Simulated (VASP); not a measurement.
## A VASP study of BaCuSe2 (PBE + D3): structure first, properties next

Wanted: the relaxed cell of BaCuSe2 and its properties. The steps: rough relaxation of the start cell, relaxing cell and atoms (PBE + D3), density, ELF and potential (PBE + D3), band structure (PBE + D3), total and projected DOS (PBE + D3), volume scan with PBE + D3, fit for PBE + D3 and a single point (PBE + D3) with a changed input. The cell is invented: it takes the structure of a Materials Project entry for BaCuS2 (space group 119 there), with some of its atoms replaced by other elements, volume scaled by an estimate. It may not be a known or stable phase.

Method: PBE with D3, no spin polarisation; plane waves and PAW (Ba_sv, Se, Cu); invented cell, in VASP 6.6.1.

The structure was built from a prototype and need not be the compound's stable phase.

## (1) The starting structure

Before any relaxation, the start is as follows. Symmetry: I-4m2, No. 119, tetragonal system. Conventional cell: a = 4.093 Å, b = 4.093 Å, c = 11.284 Å, α = 90.00°, β = 90.00°, γ = 90.00°. Ba has 10 Se at 3.33 to 4.00 Å and 4 Cu at 3.49 Å nearest. Nearest to Se lie 2 Cu at 2.36 Å and 5 Ba at 3.33 to 4.00 Å. Nearest to Cu lie 4 Se at 2.36 Å. It derives from BaCuS2. It takes the structure of a Materials Project entry for BaCuS2 (space group 119 there), with some of its atoms replaced by other elements, volume scaled by an estimate. Farther neighbours and most contacts between anions are not listed.

Coordinates:

```xyz
4
Lattice="-2.0464 2.0464 5.6419 2.0464 -2.0464 5.6419 2.0464 2.0464 -5.6419" Properties=species:S:1:pos:R:3 pbc="T T T"
Ba    0.0000    0.0000    0.0000
Se    0.0000    0.0000    7.2839
Se    0.0000    0.0000    4.0000
Cu    0.0000    2.0464    2.8210
```

## (2) Rough relaxation of the start cell

The start is only an estimate, so a cheap relaxation brings it near a minimum before any careful run. PBE, the usual starting point, adds the gradient of the density. A dispersion term adds the long-range attraction that semilocal functionals lack. D3 makes the C6 coefficients depend on coordination; zero damping switches the term off at short range.

File INCAR:

```
SYSTEM = BaCuSe2
PREC = Normal
ENCUT = 400
EDIFF = 1E-05
NELM = 60
ISMEAR = -1
SIGMA = 0.05
LREAL = .FALSE.
ALGO = Fast
GGA = PE
IVDW = 11
NBANDS = 22
LORBIT = 11
LWAVE = .FALSE.
LCHARG = .FALSE.
KPAR = 2
IBRION = 2
NSW = 40
ISIF = 3
EDIFFG = -0.04
```

File POSCAR:

```
BaCuSe2
1.0
   -2.0463660000      2.0463660000      5.6419480000
    2.0463660000     -2.0463660000      5.6419480000
    2.0463660000      2.0463660000     -5.6419480000
Ba Se Cu
1 2 1
Direct
    0.0000000000      0.0000000000      0.0000000000
    0.6455160000      0.6455160000      0.0000000000
    0.3544840000      0.3544840000      0.0000000000
    0.7500000000      0.2500000000      0.5000000000
```

File KPOINTS:

```
Automatic mesh
0
Gamma
6 6 6
0 0 0
```

The projector-augmented-wave data sets are Ba_sv, Se and Cu (PBE family, release 64).

Command:

```sh
$ mpirun -np 2 vasp_std
```

The log of the run:

```text
[banner, memory and clock lines left out]
running    2 mpi-ranks, on    1 nodes
 distrk:  each k-point on    1 cores,    2 groups
 distr:  one band on    1 cores,    1 groups

 POSCAR found type information on POSCAR BaSeCu
 POSCAR found :  3 types and       4 ions
 LDA part: xc-table for (Slater+PW92), standard interpolation
 POSCAR, INCAR and KPOINTS ok, starting setup
 FFT: planning ... GRIDC
 FFT: planning ... GRID_SOFT
 FFT: planning ... GRID
 WAVECAR not read
 entering main loop
       N       E                     dE             d eps       ncg     rms          rms(c)
DAV:   1     0.238009090656E+03    0.23801E+03   -0.12128E+04  1320   0.125E+03
DAV:   2     0.499008319981E+01   -0.23302E+03   -0.22014E+03  1428   0.300E+02
DAV:   3    -0.179130491934E+02   -0.22903E+02   -0.21628E+02  1754   0.102E+02
DAV:   4    -0.188937617863E+02   -0.98071E+00   -0.97251E+00  1876   0.192E+01
DAV:   5    -0.189357795778E+02   -0.42018E-01   -0.41974E-01  1862   0.353E+00    0.156E+01
RMM:   6    -0.216366010778E+02   -0.27008E+01   -0.63142E+01  1528   0.944E+01    0.142E+01
RMM:   7    -0.166277264080E+02    0.50089E+01   -0.22261E+01  1450   0.604E+01    0.426E+00
RMM:   8    -0.164344955167E+02    0.19323E+00   -0.27430E+00  1401   0.215E+01    0.197E+00
RMM:   9    -0.164840865442E+02   -0.49591E-01   -0.45044E-01  1474   0.805E+00    0.143E+00
RMM:  10    -0.164605047198E+02    0.23582E-01   -0.21794E-01  1418   0.477E+00    0.141E-01
RMM:  11    -0.164691250758E+02   -0.86204E-02   -0.86597E-02  1638   0.129E+00    0.134E-01
RMM:  12    -0.164709744919E+02   -0.18494E-02   -0.13950E-02  1741   0.801E-01    0.229E-01
RMM:  13    -0.164705354455E+02    0.43905E-03   -0.96025E-03  1551   0.848E-01    0.841E-02
RMM:  14    -0.164708889635E+02   -0.35352E-03   -0.40858E-03  1746   0.258E-01    0.677E-02
RMM:  15    -0.164709587901E+02   -0.69827E-04   -0.13642E-03  1651   0.165E-01    0.363E-02
RMM:  16    -0.164710019048E+02   -0.43115E-04   -0.70046E-04  1531   0.127E-01    0.962E-03
RMM:  17    -0.164710419565E+02   -0.40052E-04   -0.44383E-04  1486   0.906E-02    0.963E-03
RMM:  18    -0.164710700230E+02   -0.28067E-04   -0.30058E-04  1358   0.531E-02    0.377E-03
RMM:  19    -0.164710844552E+02   -0.14432E-04   -0.15596E-04  1155   0.416E-02    0.370E-03
RMM:  20    -0.164710926754E+02   -0.82201E-05   -0.91273E-05  1028   0.347E-02
   1 F= -.17520037E+02 E0= -.17507906E+02  d E =-.175200E+02
 curvature:   0.00 expect dE= 0.000E+00 dE for cont linesearch  0.000E+00
 trial: gam= 0.00000 g(F)=  0.994E-02 g(S)=  0.172E+00 ort = 0.000E+00 (trialstep = 0.100E+01)
 search vector abs. value=  0.182E+00
 bond charge predicted
       N       E                     dE             d eps       ncg     rms          rms(c)
DAV:   1    -0.186149074813E+02   -0.21438E+01   -0.39294E+01  1536   0.129E+02    0.101E+01
RMM:   2    -0.174773366898E+02    0.11376E+01   -0.11421E+01  1418   0.419E+01    0.730E+00
RMM:   3    -0.168689447785E+02    0.60839E+00   -0.35966E+00  1402   0.264E+01    0.425E+00
RMM:   4    -0.165873431689E+02    0.28160E+00   -0.13449E+00  1424   0.140E+01    0.598E-01
RMM:   5    -0.166226023264E+02   -0.35259E-01   -0.39654E-01  1622   0.489E+00    0.883E-01
RMM:   6    -0.166250271958E+02   -0.24249E-02   -0.82452E-02  1747   0.125E+00    0.637E-01
RMM:   7    -0.166261036497E+02   -0.10765E-02   -0.11206E-02  1520   0.114E+00    0.650E-01
RMM:   8    -0.166208245078E+02    0.52791E-02   -0.19047E-02  1499   0.144E+00    0.840E-02
RMM:   9    -0.166211910440E+02   -0.36654E-03   -0.58652E-03  1784   0.327E-01    0.497E-02
RMM:  10    -0.166212426418E+02   -0.51598E-04   -0.10866E-03  1771   0.152E-01    0.374E-02
RMM:  11    -0.166212595889E+02   -0.16947E-04   -0.42709E-04  1678   0.153E-01    0.296E-02
RMM:  12    -0.166212696415E+02   -0.10053E-04   -0.24322E-04  1575   0.720E-02    0.126E-02
RMM:  13    -0.166212798323E+02   -0.10191E-04   -0.12464E-04  1224   0.456E-02    0.914E-03
RMM:  14    -0.166212874552E+02   -0.76228E-05   -0.77015E-05  1110   0.365E-02
   2 F= -.17578073E+02 E0= -.17564490E+02  d E =-.580364E-01
[...]
3 F= -.17584652E+02 E0= -.17571435E+02  d E =-.646155E-01
[...]
4 F= -.17586116E+02 E0= -.17572949E+02  d E =-.146332E-02
 ZBRENT: can't locate minimum, use default step
 trial-energy change:   -0.001463  1 .order   -0.001531   -0.001747   -0.001315
 step:   3.7942(harm=  3.8334)  dis= 0.02514  next Energy=   -17.588182 (dE=-0.353E-02)
 bond charge predicted
       N       E                     dE             d eps       ncg     rms          rms(c)
DAV:   1    -0.166013380331E+02    0.36412E-02   -0.65252E-01  1588   0.629E+00    0.524E-01
RMM:   2    -0.166021330075E+02   -0.79497E-03   -0.44022E-02  1382   0.238E+00    0.361E-01
RMM:   3    -0.166006127994E+02    0.15202E-02   -0.16881E-02  1485   0.161E+00    0.162E-01
RMM:   4    -0.166009598738E+02   -0.34707E-03   -0.79917E-03  1662   0.568E-01    0.882E-02
RMM:   5    -0.166009340397E+02    0.25834E-04   -0.35797E-04  1376   0.169E-01    0.566E-02
RMM:   6    -0.166009538230E+02   -0.19783E-04   -0.32289E-04  1652   0.101E-01    0.345E-02
RMM:   7    -0.166009284784E+02    0.25345E-04   -0.65167E-05  1267   0.587E-02    0.106E-02
RMM:   8    -0.166009307161E+02   -0.22378E-05   -0.68652E-05  1207   0.516E-02
   5 F= -.17587210E+02 E0= -.17574176E+02  d E =-.255730E-02
 curvature:  -1.93 expect dE=-0.558E-03 dE for cont linesearch -0.315E-03
 trial: gam= 0.00000 g(F)=  0.123E-03 g(S)=  0.165E-03 ort =-0.550E-03 (trialstep = 0.152E+01)
 search vector abs. value=  0.289E-03
 reached required accuracy - stopping structural energy minimisation
```

It took 95 s on 2 MPI ranks of AMD EPYC 7R43, shared host; peak memory 0.39 GiB; 3.1 min of CPU time.

Lines that name or quote the potential files are left out of all logs, and their timing lines are given in words.

From OUTCAR (step 2):

```text
ion  position               nearest neighbor table
   1  0.000  0.000  0.000-   2 3.33   2 3.33   2 3.33   3 3.33   2 3.33   3 3.33   3 3.33   3 3.33
                             4 3.49   4 3.49   4 3.49   4 3.49
   2  0.646  0.646  0.000-   4 2.36   4 2.36   1 3.33   1 3.33   1 3.33   1 3.33
   3  0.354  0.354  0.000-   4 2.36   4 2.36   1 3.33   1 3.33   1 3.33   1 3.33
   4  0.750  0.250  0.500-   3 2.36   2 2.36   3 2.36   2 2.36   1 3.49   1 3.49   1 3.49   1 3.49

  LATTYP: Found a body centered tetragonal cell.
 ALAT       =     4.0927320000
 C/A-ratio  =     2.7570571442

 Subroutine GETGRP returns: Found  8 space group operations
 (whereof  8 operations were pure point group operations)

The static configuration has the point symmetry D_2d.

 Found     30 irreducible k-points:

   k-points           NKPTS =     30   k-points in BZ     NKDIM =     30   number of bands    NBANDS=     22

   dimension x,y,z NGX =    32 NGY =   32 NGZ =   32
   dimension x,y,z NGXF=    64 NGYF=   64 NGZF=   64

   ENCUT  =  400.0 eV  29.40 Ry    5.42 a.u.  10.34 10.34 10.34*2*pi/ulx,y,z

   NELECT =      33.0000    total number of electrons

 k-points in reciprocal lattice and weights: Automatic mesh
   0.00000000  0.00000000  0.00000000       0.005
   0.16666667  0.00000000 -0.00000000       0.037
   0.33333333  0.00000000  0.00000000       0.037
   0.50000000  0.00000000 -0.00000000       0.019
   0.16666667  0.16666667  0.00000000       0.037
   0.33333333  0.16666667 -0.00000000       0.074
   0.50000000  0.16666667  0.00000000       0.074
  -0.33333333  0.16666667 -0.00000000       0.074
  -0.16666667  0.16666667  0.00000000       0.019
[...]
-0.33333333 -0.33333333  0.33333333       0.009
   0.50000000  0.50000000  0.50000000       0.005

 Edisp (eV)   -0.98114

 average (electrostatic) potential at core
       1 -35.9892       2 -54.3122       3 -54.3122       4 -67.5974

 E-fermi :   3.3985

 k-point     1 :       0.0000    0.0000    0.0000
  band No.  band energies     occupation
    ...
     12       1.1451      2.00000
     13       1.5561      2.00000
     14       1.5561      2.00000
     15       3.4116      0.86999
     16       3.4116      0.86989
     17       4.4284      0.00000
     18       4.6379      0.00000
     19       5.8127      0.00000
     20       8.1905      0.00000
     21       8.5666      0.00000
    ...

 k-point     2 :       0.1667    0.0000   -0.0000
  band No.  band energies     occupation
    ...
     12       1.0475      2.00000
     13       1.3531      2.00000
     14       1.8287      2.00000
     15       2.6396      2.00000
     16       3.1889      1.97026
     17       4.1947      0.00000
     18       5.2522      0.00000
     19       6.8253      0.00000
     20       7.8838      0.00000
     21       8.4374      0.00000
    ...

 k-point     3 :       0.3333    0.0000    0.0000
  band No.  band energies     occupation
    ...
     12       0.8210      2.00000
     13       1.1434      2.00000
     14       2.2053      2.00000
     15       2.2354      2.00000
     16       2.9282      1.99984
     17       3.6847      0.00651
     18       5.9709      0.00000
     19       6.7987      0.00000
     20       8.0124      0.00000
     21       8.0258      0.00000
    ...

 Edisp (eV)   -0.98628

  Total       0.07359     0.07359     0.05362     0.00000     0.00000     0.00000
  in kB       1.18235     1.18235     0.86144     0.00000     0.00000     0.00000
  external pressure =        1.08 kB  Pullay stress =        0.00 kB

  energy-cutoff  :      400.00
  volume of cell :       99.72
      direct lattice vectors                 reciprocal lattice vectors
    -2.084447680  2.084447680  5.737879705     0.000000000  0.239871696  0.087140203
     2.084447680 -2.084447680  5.737879705     0.239871696  0.000000000  0.087140203
     2.084447680  2.084447680 -5.737879705     0.239871696  0.239871696  0.000000000

 POSITION                                       TOTAL-FORCE (eV/Angst)
 -----------------------------------------------------------------------------------
      0.00000     -0.00000      0.00000        -0.000000     -0.000000      0.000000
      2.08445      2.08445      1.63299         0.000000      0.000000      0.035741
      0.00000      0.00000      4.10489         0.000000      0.000000     -0.035741
      0.00000      2.08445      2.86894        -0.000000     -0.000000      0.000000
 -----------------------------------------------------------------------------------
    total drift:                               -0.000005      0.000005      0.000000

  FREE ENERGIE OF THE ION-ELECTRON SYSTEM (eV)
  ---------------------------------------------------
  free  energy   TOTEN  =       -17.5872097578 eV

  energy  without entropy=      -17.5611424708  energy(sigma->0) =      -17.57417611

 reached required accuracy - stopping structural energy minimisation

 total charge
# of ion       s       p       d       tot
------------------------------------------
    1        2.008   5.606   0.308   7.922
    2        1.452   2.357   0.030   3.840
    3        1.452   2.357   0.030   3.840
    4        0.398   0.365   9.184   9.947
--------------------------------------------------
tot          5.309  10.686   9.552  25.547

[... 3 further parts left out ...]
```

This run has no spin polarisation, although Cu can carry a moment. Its electron count is odd, so without a moment it is a metal by construction. The k-mesh is coarse for a metal. LASPH is off, so gradient terms of the non-spherical density inside the spheres are left out; for open d or f shells this can shift gaps and moments. Harder data sets than Ba_sv exist (the GW ones), and pressures, volumes and forces can shift noticeably with them. This relaxation is a rough one on cheap settings, only to bring the start near its minimum. The run keeps the 8 symmetry operations of its start, so it cannot find a distortion of lower symmetry.

The steps of the relaxation:

```
step  energy less that of the first step (eV)  largest force (eV/Å)  pressure (GPa)  volume (Å³)
   1                                   0.0000                0.3209            3.68        94.51
   2                                  -0.0580                0.0820           -1.12       102.13
   3                                  -0.0646                0.1343           -0.08       100.13
   4                                  -0.0661                0.0921           -0.23       100.03
   5                                  -0.0672                0.0357            0.11        99.72
```

```
conventional cell, symmetrised  before   after  change
                         a (Å)   4.093   4.169  +1.9 %
                         b (Å)   4.093   4.169  +1.9 %
                         c (Å)  11.284  11.476  +1.7 %
              volume (Å³/atom)   23.63   24.93  +5.5 %
```

The atoms that moved most (Å, as changes of fractional coordinates times the final cell):

```
atom     dx     dy      dz  length
 Se2  0.000  0.000  -0.037   0.037
 Se3  0.000  0.000   0.037   0.037
```

The relaxed structure:

```
Ba Se Cu
1.0
    -2.08445    2.08445    5.73788
     2.08445   -2.08445    5.73788
     2.08445    2.08445   -5.73788
Ba Se Cu
1 2 1
Direct
  0.00000 0.00000 0.00000
  0.64230 0.64230 0.00000
  0.35770 0.35770 0.00000
  0.75000 0.25000 0.50000
```

Numbers from this step:

```
electrons                              : 33
bands                                  : 22
irreducible k-points                   : 30
symmetry operations                    : 8
free energy (TOTEN)                    : -17.59 eV
energy at zero smearing                : -17.57 eV
Fermi energy                           : 3.398 eV
pressure                               : 0.1075 GPa
metallic, judged on the points sampled : yes
SCF cycles over all ionic steps        : 57
```

It ends with a largest force of 0.036 eV/Å and a pressure of 0.11 GPa.

(Continued in part 2 of 5.)

[Lines on the potential files, build, host, timing and source positions are cut from VASP's logs without a mark.]

[Logs are printed without paths, hosts, clocks, repeated set-up lines and the standing remarks that a program may print on its own settings, such as how far it seeks lower states.]

[Hosts, paths, dates, database ids (printed as entryN), source tags and the programs' standing remarks are cut or masked in the printed files.]

[A measured line is paired with the nearest computed mode of its activity, which favours agreement.]

[In band tables of VASP the shares of atoms and orbitals are scaled to a sum of 1 inside the atoms' spheres.]
